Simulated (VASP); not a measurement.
# GaFe3 (Pm-3m) in VASP: further runs, part 2 of 2

VASP 6.6.1. The steps go on from the part before.

## Step 3: Single point, PBEsol, collinear spin, typed start

This run uses another cell than the first one, of 11.61 Å³/atom, 0.916 times its volume.

INCAR

```
SYSTEM = GaFe3
  PREC = Accurate
  ENCUT = 520
  EDIFF = 1E-6
  ISMEAR = 0
  SIGMA = 0.1
  LREAL = .False.
  LASPH = .True.
  NELM = 150
  ALGO = Normal
  ISIF = 2
  LWAVE = .False.
  LCHARG = .True.
  ISPIN = 2
  MAGMOM = -0.12 2.66 2.66 2.66
  LORBIT = 11
  LMAXMIX = 4
  GGA = PS
  LELF = .True.
  LVHAR = .True.
  NBANDS = 30
```

KPOINTS

```
regular mesh
0
Gamma
  6 6 6
  0 0 0
```

POSCAR

```
GaFe3
1.0
    3.5945482806      0.0000000000      0.0000000000
    0.0000000000      3.5945482806      0.0000000000
    0.0000000000      0.0000000000      3.5945482806
Ga Fe
1 3
Direct
    0.0000000000      0.0000000000      0.0000000000
    0.0000000000      0.5000000000      0.5000000000
    0.5000000000      0.0000000000      0.5000000000
    0.5000000000      0.5000000000      0.0000000000
```

Potentials or basis: VASP PAW PBE potentials, release 64 (Ga_d, Fe).

Launch:

```bash
$ cat potpaw_PBE.64/Ga_d/POTCAR potpaw_PBE.64/Fe/POTCAR > POTCAR
$ mpirun -np 1 vasp_std > vasp.out
```

OUTCAR:

```text
SYSTEM = GaFe3
   PREC = Accurate
   ENCUT = 520
   EDIFF = 1E-6
   ISMEAR = 0
   LREAL = .False.
   LASPH = .True.
   NELM = 150
   ISIF = 2
   ISPIN = 2
   LORBIT = 11
   GGA = PS

 ion  position               nearest neighbor table
   1  0.000  0.000  0.000-   2 2.54   3 2.54   4 2.54   2 2.54   3 2.54   2 2.54   4 2.54   2 2.54
                             3 2.54   4 2.54   3 2.54   4 2.54
   2  0.000  0.500  0.500-   1 2.54   3 2.54   4 2.54   1 2.54   4 2.54   1 2.54   3 2.54   1 2.54
                             3 2.54   4 2.54   4 2.54   3 2.54
   3  0.500  0.000  0.500-   1 2.54   2 2.54   4 2.54   1 2.54   4 2.54   2 2.54   4 2.54   4 2.54
                             1 2.54   2 2.54   1 2.54   2 2.54
   4  0.500  0.500  0.000-   1 2.54   2 2.54   3 2.54   2 2.54   3 2.54   1 2.54   3 2.54   3 2.54
                             1 2.54   2 2.54   2 2.54   1 2.54

  LATTYP: Found a simple cubic cell.
 ALAT       =     3.5945482806

  Lattice vectors:

 A1 = (   3.5945482806,   0.0000000000,   0.0000000000)
 A2 = (   0.0000000000,   3.5945482806,   0.0000000000)
 A3 = (   0.0000000000,   0.0000000000,   3.5945482806)

Analysis of symmetry for initial positions (statically):
[... 1524 lines left out ...]
  --------------------------------------------------------------------------------------
  -------------------------------------------------------------------------------------
  Total        0.1705595      0.1705595      0.1705595      0.0000000     -0.0000000      0.0000000
  in kB        5.8837397      5.8837397      5.8837397      0.0000000     -0.0000000      0.0000000
  external PRESSURE =       5.8837397 kB  Pullay stress =       0.0000000 kB

 VOLUME and BASIS-vectors are now :
 -----------------------------------------------------------------------------
  energy-cutoff  :      520.00
  volume of cell :       46.44
      direct lattice vectors                 reciprocal lattice vectors
     3.594548281  0.000000000  0.000000000     0.278199073  0.000000000  0.000000000
     0.000000000  3.594548281  0.000000000     0.000000000  0.278199073  0.000000000
     0.000000000  0.000000000  3.594548281     0.000000000  0.000000000  0.278199073

 POSITION                                       TOTAL-FORCE (eV/Angst)
 -----------------------------------------------------------------------------------
      0.00000      0.00000      0.00000         0.000000      0.000000      0.000000
      0.00000      1.79727      1.79727         0.000000      0.000000      0.000000
      1.79727      0.00000      1.79727         0.000000      0.000000      0.000000
      1.79727      1.79727      0.00000         0.000000      0.000000      0.000000
 -----------------------------------------------------------------------------------
    total drift:                               -0.000000      0.000000      0.000000

  FREE ENERGIE OF THE ION-ELECTRON SYSTEM (eV)
  ---------------------------------------------------
  free  energy   TOTEN  =       -30.6813786333 eV

  energy  without entropy=      -30.6701666373  energy(sigma->0) =      -30.67577264

 total charge

# of ion       s       p       d       tot
------------------------------------------
    1        0.896   0.978  10.037  11.911
    2        0.464   0.539   6.283   7.286
    3        0.464   0.539   6.283   7.286
    4        0.464   0.539   6.283   7.286
--------------------------------------------------
tot          2.289   2.594  28.885  33.768

 magnetization (x)

# of ion       s       p       d       tot
------------------------------------------
    1       -0.013  -0.134   0.022  -0.126
    2        0.001  -0.007   2.296   2.290
    3        0.001  -0.007   2.296   2.290
    4        0.001  -0.007   2.296   2.290
--------------------------------------------------
tot         -0.010  -0.155   6.910   6.744
```

Run time: 50 s. Hardware: 1 thread of Intel Xeon Platinum 8488C (Sapphire Rapids), shared host; peak memory 0.19 GiB.

What came out:

| Property | Result |
| --- | --- |
| Free energy | -30.6814 eV |
| Pressure | 0.6 GPa |
| Band gap on the k mesh | none (metal or under the smearing width) |
| Net moment | 6.80 μB per cell |
| Site moments | Ga -0.13; Fe +2.29 μB |
| Valence electrons inside the program's atomic spheres | Ga 11.91; Fe 7.29 |

Levels at points of the mesh, in eV from the Fermi level:
Spin up:
```csv
k point,band 20,band 21,band 22,band 23,band 24,band 25
"(0.00, 0.00, 0.00)",-0.01,-0.01,0.38,0.38,0.38,5.80
"(0.50, 0.00, 0.00)",-1.50,-1.01,-0.01,5.06,5.06,6.39
"(0.50, 0.50, 0.00)",-1.18,-1.13,-0.96,0.86,0.86,7.50
"(0.50, 0.50, 0.50)",-1.55,-0.34,-0.31,-0.31,-0.31,1.90
```
Spin down:
```tsv
k point	band 13	band 14	band 15	band 16	band 17	band 18
(0.00, 0.00, 0.00)	0.53	0.53	0.53	0.58	0.58	0.58
(0.50, 0.00, 0.00)	-0.71	-0.71	-0.22	0.11	0.56	0.56
(0.50, 0.50, 0.00)	-1.29	-0.53	-0.53	0.29	0.54	0.54
(0.50, 0.50, 0.50)	-0.60	-0.60	-0.60	-0.05	0.74	0.74
```

Caveat: the PAW data sets were made with another functional, which shifts forces and pressure a little.

## Step 4: Relaxation of cell and atoms, PBEsol, collinear spin, typed start

INCAR

```
SYSTEM = GaFe3
PREC     = Accurate       ! precision mode
ENCUT    = 600            ! plane-wave cutoff, eV
EDIFF    = 1E-7           ! SCF threshold, eV
ISMEAR   = 0              ! smearing method
SIGMA    = 0.1            ! smearing width, eV
LREAL    = .False.        ! projectors in reciprocal space
LASPH    = .True.         ! aspherical terms in the spheres
NELM     = 150            ! most SCF steps
ALGO     = Normal         ! electronic algorithm
ISIF     = 3              ! what is computed and relaxed
LWAVE    = .False.        ! write WAVECAR
LCHARG   = .False.        ! write CHGCAR
ISPIN    = 2              ! spin polarisation
MAGMOM   = -0.12 2.66 2.66 2.66 ! initial moments
LORBIT   = 11             ! projections on sites
LMAXMIX  = 4              ! l up to which the mixer works
GGA      = PS             ! functional
IBRION   = 2              ! ionic algorithm
NSW      = 100            ! ionic steps
EDIFFG   = -0.05          ! ionic threshold
```

KPOINTS is that of step 3.

POSCAR

```
GaFe3
1.0
    3.7010000000      0.0000000000      0.0000000000
    0.0000000000      3.7010000000      0.0000000000
    0.0000000000      0.0000000000      3.7010000000
Ga Fe
1 3
Direct
    0.0000000000      0.0000000000      0.0000000000
    0.0000000000      0.5000000000      0.5000000000
    0.5000000000      0.0000000000      0.5000000000
    0.5000000000      0.5000000000      0.0000000000
```

Launch:

```bash
$ cat potpaw_PBE.64/Ga_d/POTCAR potpaw_PBE.64/Fe/POTCAR > POTCAR
$ mpirun -np 1 vasp_std > vasp.out
```

Run time: 2.6 min. Hardware: 1 thread of Intel Xeon Platinum 8488C (Sapphire Rapids), shared host; peak memory 0.22 GiB.

It converged, with:

```yaml
Free_energy: -30.6826 eV
Relaxed_volume: 11.66 Å³/atom
Relaxed_cell: a = 3.599 Å, b = 3.599 Å, c = 3.599 Å, α = 90.00°, β = 90.00°, γ = 90.00°
Space_group_after_relaxing_to_0.05_Å: Pm-3m (No. 221)
Energy_gained_by_relaxing: 46.0 meV/atom
Ionic_steps: 3
Pressure_after_relaxing: -0.2 GPa
Band_gap_on_the_k_mesh: none (metal or under the smearing width)
Net_moment: 6.82 μB per cell
Site_moments: Ga -0.13; Fe +2.30 μB
Valence_electrons_inside_the_program's_atomic_spheres: Ga 11.90; Fe 7.28
```

The path:
```tsv
step	energy change (eV)	largest force (eV/Å)	pressure (GPa)	volume (Å³)
1	0.0000	0.0000	-13.42	50.69
2	-0.0289	0.0000	16.30	43.30
3	-0.1839	0.0000	-0.20	46.63
```

Final structure:
```cif
data_structure
_symmetry_space_group_name_H-M 'P 1'
_symmetry_Int_Tables_number 1
_cell_length_a 3.5992
_cell_length_b 3.5992
_cell_length_c 3.5992
_cell_angle_alpha 90.000
_cell_angle_beta 90.000
_cell_angle_gamma 90.000
_cell_volume 46.63
loop_
_atom_site_label
_atom_site_type_symbol
_atom_site_fract_x
_atom_site_fract_y
_atom_site_fract_z
_atom_site_occupancy
Ga1 Ga 0.00000 0.00000 0.00000 1
Fe1 Fe 0.00000 0.50000 0.50000 1
Fe2 Fe 0.50000 0.00000 0.50000 1
Fe3 Fe 0.50000 0.50000 0.00000 1
```

Levels at points of the mesh, in eV from the Fermi level:
Spin up:
| k point | band 18 | band 19 | band 20 | band 21 | band 22 | band 23 | band 24 | band 25 | band 26 |
| --- | --- | --- | --- | --- | --- | --- | --- | --- | --- |
| (0.00, 0.00, 0.00) | -0.48 | -0.02 | -0.02 | -0.02 | 0.38 | 0.38 | 0.38 | 5.76 | 7.73 |
| (0.50, 0.00, 0.00) | -1.59 | -1.59 | -1.50 | -1.02 | -0.02 | 5.04 | 5.04 | 6.37 | 6.37 |
| (0.50, 0.50, 0.00) | -1.87 | -1.53 | -1.18 | -1.13 | -0.97 | 0.85 | 0.85 | 7.47 | 7.93 |
| (0.50, 0.50, 0.50) | -1.89 | -1.56 | -1.56 | -0.33 | -0.32 | -0.32 | -0.32 | 1.87 | 4.98 |
Spin down:
```
           k point  band 13  band 14  band 15  band 16  band 17  band 18
(0.00, 0.00, 0.00)     0.53     0.53     0.53     0.58     0.58     0.58
(0.50, 0.00, 0.00)    -0.69    -0.69    -0.21     0.12     0.56     0.56
(0.50, 0.50, 0.00)    -1.28    -0.52    -0.52     0.29     0.54     0.54
(0.50, 0.50, 0.50)    -0.59    -0.59    -0.59    -0.04     0.75     0.75
```

Caveat: the PAW data sets were made with another functional, which shifts forces and pressure a little; the relaxation stopped at a loose force limit of 0.05 eV/Å, so its end isn't a converged minimum.

## Step 5: The runs side by side

| task | cell | cutoff (eV) | gap on the mesh (eV) | pressure (GPa) | moment (μB) |
| --- | --- | --- | --- | --- | --- |
| single point | Pm-3m, 12.67 Å³/atom | 520 | none | -13.3 | 7.04 |
| single point | Pm-3m, 11.61 Å³/atom | 520 | none | 0.6 | 6.80 |
| relaxation of cell and atoms | relaxed | 600 | none | -0.2 | 6.82 |

Alike in all rows: level PBEsol; potentials or basis VASP PAW PBE potentials, release 64 (Ga_d, Fe); spin collinear, typed start; k mesh 6 × 6 × 6; smearing gaussian 0.1 eV.

Caveats: the PAW data sets were made with another functional, which shifts forces and pressure a little; the relaxation stopped at a loose force limit of 0.05 eV/Å, so its end isn't a converged minimum (some runs).

Total energies depend on the potentials used, so only differences within one code and one set of settings carry meaning.
